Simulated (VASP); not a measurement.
# AlPt: the relaxed cell at several levels, part 3 of 3

Which functional gives the lattice of AlPt as experiment finds it, and is a dearer one worth its cost? The start is a computed cell from the Materials Project.

VASP 6.6.1, plane waves and PAW; the level of theory is named at each step.

Still holding for the runs below: The k-mesh is coarse for a metal.

So far. Step 4 (Relaxation with r2SCAN): It ends at 14.50 Å³/atom, -0.1 % from the start, with 0.08 GPa left. The conventional cell has a = 4.878 Å. Step 5 (Relaxation with r2SCAN + rVV10): It ends at 14.43 Å³/atom, -0.6 % from the start, with 0.00 GPa left. The conventional cell has a = 4.870 Å. Against plain r2SCAN, the dispersion term moves a by -0.2 %.

### 6. Relaxation with rev-vdW-DF2

This step: rev-vdW-DF2; plane waves and PAW (Al, Pt) (VASP 6.6.1).

rev-vdW-DF2 revises the exchange of vdW-DF2 for solids.

INCAR

```
SYSTEM = AlPt
PREC = Accurate
ENCUT = 520
EDIFF = 1E-06
NELM = 100
ISMEAR = -1
SIGMA = 0.05
LREAL = .FALSE.
ALGO = Normal
GGA = MK
AGGAC = 0
LUSE_VDW = .TRUE.
PARAM1 = 0.1234
PARAM2 = 0.711357
ZAB_VDW = -1.8867
LASPH = .TRUE.
NBANDS = 34
LORBIT = 11
LWAVE = .FALSE.
LCHARG = .FALSE.
KPAR = 8
IBRION = 2
NSW = 60
ISIF = 3
EDIFFG = -0.01
```

POSCAR

```
AlPt
1.0
    4.8789320700      0.0000000000      0.0000000000
    0.0000000000      4.8789320700      0.0000000000
    0.0000000000      0.0000000000      4.8789320700
Al Pt
4 4
Direct
    0.8440321000      0.8440321000      0.8440321000
    0.6559679000      0.1559679000      0.3440321000
    0.3440321000      0.6559679000      0.1559679000
    0.1559679000      0.3440321000      0.6559679000
    0.1550630600      0.1550630600      0.1550630600
    0.3449369400      0.8449369400      0.6550630600
    0.6550630600      0.3449369400      0.8449369400
    0.8449369400      0.6550630600      0.3449369400
```

KPOINTS

```
Automatic mesh
0
Gamma
4 4 4
0 0 0
```

Potentials, in the order of the species: Al and Pt (PBE family, release 64).

Run with:

```console
> mpirun -np 8 vasp_std
```

Output:

```text
[banner, memory and clock lines left out]
running    8 mpi-ranks, on    1 nodes
[...]
[... a notice as in an earlier step ...]

 [... a notice as in an earlier step ...]

 [... a notice as in an earlier step ...]

 LDA part: xc-table for (Slater+PW92), standard interpolation
 POSCAR, INCAR and KPOINTS ok, starting setup
[...]
entering main loop
       N       E                     dE             d eps       ncg     rms          rms(c)
DAV:   1     0.257744541946E+03    0.25774E+03   -0.24216E+04   748   0.140E+03
DAV:   2    -0.262066415363E+02   -0.28395E+03   -0.27041E+03   848   0.267E+02
DAV:   3    -0.374382945074E+02   -0.11232E+02   -0.11064E+02   946   0.480E+01
DAV:   4    -0.375756428919E+02   -0.13735E+00   -0.13703E+00   846   0.571E+00
[...]
DAV:  11    -0.351006262784E+02    0.13175E-04   -0.26404E-05   872   0.320E-02    0.164E-02
DAV:  12    -0.351006248585E+02    0.14198E-05   -0.18610E-06   566   0.784E-03    0.414E-03
DAV:  13    -0.351006246604E+02    0.19808E-06   -0.11177E-06   420   0.642E-03
   1 F= -.35100625E+02 E0= -.35094583E+02  d E =-.351006E+02
[... from here on, the cycles between the ionic steps are left out ...]
   2 F= -.35088412E+02 E0= -.35082651E+02  d E =0.122123E-01
   3 F= -.35109680E+02 E0= -.35103753E+02  d E =-.905496E-02
   4 F= -.35109920E+02 E0= -.35104009E+02  d E =-.240548E-03
   5 F= -.35110191E+02 E0= -.35104317E+02  d E =-.510999E-03
[...]
reached required accuracy - stopping structural energy minimisation
```

Elapsed: 3.9 min, on 8 MPI ranks of Intel Xeon Platinum 8559C (Emerald Rapids), shared host; peak memory 4.1 GiB.

OUTCAR, selected parts (step 6):

```text
  Total        0.0009673      0.0009673      0.0009673     -0.0000000      0.0000000      0.0000000
  in kB        0.0131946      0.0131946      0.0131946     -0.0000000      0.0000000      0.0000000
  external PRESSURE =       0.0131946 kB  Pullay stress =       0.0000000 kB

 POSITION                                       TOTAL-FORCE (eV/Angst)
 -----------------------------------------------------------------------------------
      4.13365      4.13365      4.13365        -0.002060     -0.002060     -0.002060
      3.21228      0.76364      1.68500         0.002060      0.002060     -0.002060
      1.68500      3.21228      0.76364        -0.002060      0.002060      0.002060
      0.76364      1.68500      3.21228         0.002060     -0.002060      0.002060
      0.76330      0.76330      0.76330         0.000737      0.000737      0.000737
      1.68534      4.13398      3.21194        -0.000737     -0.000737      0.000737
      3.21194      1.68534      4.13398         0.000737     -0.000737     -0.000737
      4.13398      3.21194      1.68534        -0.000737      0.000737     -0.000737
 -----------------------------------------------------------------------------------
    total drift:                                0.000000      0.000000      0.000000

  FREE ENERGIE OF THE ION-ELECTRON SYSTEM (eV)
  ---------------------------------------------------
  free  energy   TOTEN  =       -35.1101906229 eV

  energy  without entropy=      -35.0984431257  energy(sigma->0) =      -35.10431687

[... 2 parts as in an earlier step ...]

[... 2 further parts left out ...]
[key lines of the parts left out:]
E-fermi :  10.4888
```

It ends at 14.68 Å³/atom, +1.1 % from the start, with 0.00 GPa left. The conventional cell has a = 4.897 Å.

### 7. Relaxation with AM05

This step: AM05; plane waves and PAW (Al, Pt) (VASP 6.6.1).

AM05 is built from the electron gas and the surface model, and does well on lattice constants.

INCAR, as its differences from that of step 6:

```diff
@@ -9,10 +9,5 @@
 ALGO = Normal
-GGA = MK
-AGGAC = 0
-LUSE_VDW = .TRUE.
-PARAM1 = 0.1234
-PARAM2 = 0.711357
-ZAB_VDW = -1.8867
+GGA = AM
+NBANDS = 34
 LASPH = .TRUE.
-NBANDS = 34
 LORBIT = 11
```

POSCAR is that of step 6.

KPOINTS is that of step 6.

Run with:

```console
> mpirun -np 8 vasp_std
```

Output:

```text
[... set-up lines as in an earlier step ...]
 entering main loop
       N       E                     dE             d eps       ncg     rms          rms(c)
DAV:   1     0.241007598369E+03    0.24101E+03   -0.24204E+04   748   0.140E+03
DAV:   2    -0.424448829716E+02   -0.28345E+03   -0.26997E+03   840   0.267E+02
DAV:   3    -0.537078225403E+02   -0.11263E+02   -0.11085E+02   954   0.479E+01
DAV:   4    -0.538419330067E+02   -0.13411E+00   -0.13383E+00   862   0.559E+00
[...]
DAV:  10    -0.510735519925E+02    0.66912E-04   -0.77894E-04   830   0.173E-01    0.461E-02
DAV:  11    -0.510735397936E+02    0.12199E-04   -0.33986E-05   862   0.368E-02    0.165E-02
DAV:  12    -0.510735390147E+02    0.77898E-06   -0.16868E-06   540   0.686E-03
   1 F= -.51073539E+02 E0= -.51067401E+02  d E =-.510735E+02
[... from here on, the cycles between the ionic steps are left out ...]
   2 F= -.51062236E+02 E0= -.51055910E+02  d E =0.113027E-01
   3 F= -.51081816E+02 E0= -.51075584E+02  d E =-.827705E-02
   4 F= -.51082404E+02 E0= -.51076159E+02  d E =-.587980E-03
   5 F= -.51082823E+02 E0= -.51076562E+02  d E =-.100646E-02
   6 F= -.51082561E+02 E0= -.51076273E+02  d E =-.744635E-03
   7 F= -.51082898E+02 E0= -.51076628E+02  d E =-.108174E-02
[...]
reached required accuracy - stopping structural energy minimisation
```

It took 62 s on 8 MPI ranks; peak memory 2.1 GiB.

OUTCAR, selected parts (step 7):

```text
  Total        0.0098225      0.0098225      0.0098225      0.0000000     -0.0000000      0.0000000
  in kB        0.1369514      0.1369514      0.1369514      0.0000000     -0.0000000      0.0000000
  external PRESSURE =       0.1369514 kB  Pullay stress =       0.0000000 kB

 POSITION                                       TOTAL-FORCE (eV/Angst)
 -----------------------------------------------------------------------------------
      4.10586      4.10586      4.10586        -0.001818     -0.001818     -0.001818
      3.18670      0.75585      1.67500         0.001818      0.001818     -0.001818
      1.67500      3.18670      0.75585        -0.001818      0.001818      0.001818
      0.75585      1.67500      3.18670         0.001818     -0.001818      0.001818
      0.74895      0.74895      0.74895        -0.002643     -0.002643     -0.002643
      1.68190      4.11275      3.17980         0.002643      0.002643     -0.002643
      3.17980      1.68190      4.11275        -0.002643      0.002643      0.002643
      4.11275      3.17980      1.68190         0.002643     -0.002643      0.002643
 -----------------------------------------------------------------------------------
    total drift:                               -0.000000      0.000000      0.000000

  FREE ENERGIE OF THE ION-ELECTRON SYSTEM (eV)
  ---------------------------------------------------
  free  energy   TOTEN  =       -51.0828978103 eV

  energy  without entropy=      -51.0703589971  energy(sigma->0) =      -51.07662840

[... 2 parts as in an earlier step ...]

[... 2 further parts left out ...]
[key lines of the parts left out:]
E-fermi :  10.7876
```

It ends at 14.36 Å³/atom, -1.1 % from the start, with 0.01 GPa left. The conventional cell has a = 4.862 Å.

### 8. Relaxation with BLYP + D3(BJ)

This step: BLYP with D3(BJ); plane waves and PAW (Al, Pt) (VASP 6.6.1).

BLYP comes from molecular chemistry and underbinds dense solids. A dispersion term adds the long-range attraction that semilocal functionals lack. D3 with Becke-Johnson damping keeps a finite attraction at short range.

INCAR, as its differences from that of step 7:

```diff
@@ -9,3 +9,12 @@
 ALGO = Normal
-GGA = AM
+GGA = B5
+ALDAX = 1
+AGGAX = 1
+AGGAC = 1
+ALDAC = 0
+IVDW = 12
+VDW_S6 = 1
+VDW_S8 = 2.6996
+VDW_A1 = 0.4298
+VDW_A2 = 4.2359
 NBANDS = 34
```

POSCAR is that of step 7.

KPOINTS is that of step 7.

Run with:

```console
> mpirun -np 8 vasp_std
```

Output:

```text
[banner, memory and clock lines left out]
running    8 mpi-ranks, on    1 nodes
[...]
[... a notice as in an earlier step ...]

 [... a notice as in an earlier step ...]

 LDA part: xc-table for (Slater(with rela. corr.)+VWN5), standard interpolation
 POSCAR, INCAR and KPOINTS ok, starting setup
[...]
entering main loop
       N       E                     dE             d eps       ncg     rms          rms(c)
DAV:   1     0.255465639219E+03    0.25547E+03   -0.24220E+04   748   0.140E+03
DAV:   2    -0.299569226504E+02   -0.28542E+03   -0.27182E+03   848   0.268E+02
DAV:   3    -0.412906871557E+02   -0.11334E+02   -0.11165E+02   946   0.484E+01
DAV:   4    -0.414331444204E+02   -0.14246E+00   -0.14211E+00   854   0.586E+00
[...]
DAV:  11    -0.390823053392E+02    0.16593E-04   -0.19434E-05   898   0.269E-02    0.177E-02
DAV:  12    -0.390823038840E+02    0.14551E-05   -0.49301E-06   742   0.136E-02    0.294E-03
DAV:  13    -0.390823039611E+02   -0.77025E-07   -0.74490E-07   432   0.526E-03
   1 F= -.49752444E+02 E0= -.49746640E+02  d E =-.497524E+02
[... from here on, the cycles between the ionic steps are left out ...]
   2 F= -.49736909E+02 E0= -.49730854E+02  d E =0.155356E-01
   3 F= -.49767163E+02 E0= -.49761257E+02  d E =-.147188E-01
   4 F= -.49770404E+02 E0= -.49764565E+02  d E =-.324068E-02
   5 F= -.49773320E+02 E0= -.49767607E+02  d E =-.615694E-02
   6 F= -.49773351E+02 E0= -.49767651E+02  d E =-.618752E-02
   7 F= -.49773432E+02 E0= -.49767738E+02  d E =-.808920E-04
   8 F= -.49773432E+02 E0= -.49767738E+02  d E =-.812644E-04
   9 F= -.49773491E+02 E0= -.49767793E+02  d E =-.589767E-04
 trial-energy change:   -0.000059  1 .order   -0.000059   -0.000085   -0.000033
 step:   0.8864(harm=  0.8864)  dis= 0.00095  next Energy=   -49.773501 (dE=-0.688E-04)
 reached required accuracy - stopping structural energy minimisation
```

Run time: 2.3 min. Hardware: 8 MPI ranks; peak memory 2.2 GiB.

Parts of OUTCAR (step 8):

```text
 Edisp (eV)  -10.81041

 Edisp (eV)  -10.81416

  Total      -0.03257    -0.03257    -0.03257    -0.00000    -0.00000     0.00000
  in kB      -0.45507    -0.45507    -0.45507    -0.00000    -0.00000     0.00000
  external pressure =       -0.46 kB  Pullay stress =        0.00 kB

 POSITION                                       TOTAL-FORCE (eV/Angst)
 -----------------------------------------------------------------------------------
      4.10104      4.10104      4.10104        -0.002764     -0.002764     -0.002764
      3.18608      0.75704      1.67200         0.002764      0.002764     -0.002764
      1.67200      3.18608      0.75704        -0.002764      0.002764      0.002764
      0.75704      1.67200      3.18608         0.002764     -0.002764      0.002764
      0.76739      0.76739      0.76739         0.001383      0.001383      0.001383
      1.66166      4.09070      3.19643        -0.001383     -0.001383      0.001383
      3.19643      1.66166      4.09070         0.001383     -0.001383     -0.001383
      4.09070      3.19643      1.66166        -0.001383      0.001383     -0.001383
 -----------------------------------------------------------------------------------
    total drift:                                0.000000      0.000000      0.000000

  FREE ENERGIE OF THE ION-ELECTRON SYSTEM (eV)
  ---------------------------------------------------
  free  energy   TOTEN  =       -49.7734910569 eV

  energy  without entropy=      -49.7620957756  energy(sigma->0) =      -49.76779342

[... 2 parts as in an earlier step ...]

[... 2 further parts left out ...]
[key lines of the parts left out:]
E-fermi :  11.5246
```

Dispersion corrections of this kind ignore metallic screening and tend to overbind metals.

It ends at 14.33 Å³/atom, -1.3 % from the start, with -0.05 GPa left. The conventional cell has a = 4.858 Å.

### 9. The cells as a table

This step: relaxed cells at several levels; plane waves and PAW (VASP 6.6.1).

This step runs nothing: it gathers the runs above.

Lengths are those of the conventional cell; cost is the wall time of each run, as given at its step, times its ranks, without the set-up around it. Results by level, by row:

```
         level  volume (Å³/atom)  change from the start (%)  a (Å)  cost (core minutes)
           LDA             14.21                       -2.1  4.845                 2.53
        PBEsol             14.42                       -0.6  4.869                 3.73
        r2SCAN              14.5                       -0.1  4.878                 5.33
r2SCAN + rVV10             14.43                       -0.6   4.87                 28.9
   rev-vdW-DF2             14.68                        1.1  4.897                 31.5
          AM05             14.36                       -1.1  4.862                 8.27
 BLYP + D3(BJ)             14.33                       -1.3  4.858                 18.3
```

### 10. Results

- volume, LDA: 14.21 Å³/atom
- volume, PBEsol: 14.42 Å³/atom
- volume, r2SCAN: 14.50 Å³/atom
- volume, r2SCAN + rVV10: 14.43 Å³/atom
- volume, rev-vdW-DF2: 14.68 Å³/atom
- volume, AM05: 14.36 Å³/atom
- volume, BLYP + D3(BJ): 14.33 Å³/atom

In words: For AlPt the levels give volumes between 14.21 Å³/atom (LDA) and 14.68 Å³/atom (rev-vdW-DF2), a spread of 3.3 %, while the cost of the finished runs spans a factor of 12. Within 1 % of experiment on every length: LDA, PBEsol, r2SCAN, r2SCAN + rVV10, rev-vdW-DF2, AM05 and BLYP + D3(BJ). The nearest, AM05, took 3.3 times the core time of LDA and lowers the largest miss from 0.39 to 0.05 %. Thermal and zero-point expansion, often some tenths of a per cent in length, bear on this order: with the measured lengths lowered by an assumed 0.4 % the nearest becomes LDA. The costs hold the number of ionic steps as well as the price of the functional. Adding rVV10 to r2SCAN changes the volume by -0.5 % (a by -0.2 %). Pairwise corrections of the D and TS kind ignore the screening in a metal, so they may overbind here. Within 0.02 Å all end in space group P2_13; the runs can't lower the symmetry of the start. The k-sampling is coarse for a metal, so the Fermi level, pressures and the shape of the cell carry errors. Spin-orbit coupling is left out. Each is a single relaxation on the plane waves of the start cell, so larger changes of volume carry a basis-set error that was not tested here.

Computed beside measured:

```
              quantity  measured             LDA          PBEsol          r2SCAN  r2SCAN + rVV10     rev-vdW-DF2            AM05   BLYP + D3(BJ)
lattice constant a (Å)     4.864  4.845 (-0.4 %)  4.869 (+0.1 %)  4.878 (+0.3 %)  4.870 (+0.1 %)  4.897 (+0.7 %)  4.862 (-0.0 %)  4.858 (-0.1 %)
```

Measured values from arxiv:2206.01159 (2022).

**Verdict.** For the lattice constant a, of the levels listed nearest comes AM05 (-0.0 %, good agreement) and farthest rev-vdW-DF2 (+0.7 %, good agreement). The grades are ours: good and fair within 0.7 and 1.5 % for the lattice constant a. For lattice constants the calculation has a static lattice, without zero-point motion or thermal expansion (measured at up to 300 K).

[Lines on the potential files, build, host, timing and source positions are cut from VASP's logs without a mark.]

[Logs are printed without paths, hosts, clocks, repeated set-up lines and the standing remarks that a program may print on its own settings, such as how far it seeks lower states.]

[Hosts, paths, dates, database ids (printed as entryN), source tags and the programs' standing remarks are cut or masked in the printed files.]

[A measured line is paired with the nearest computed mode of its activity, which favours agreement.]

[In band tables of VASP the shares of atoms and orbitals are scaled to a sum of 1 inside the atoms' spheres.]
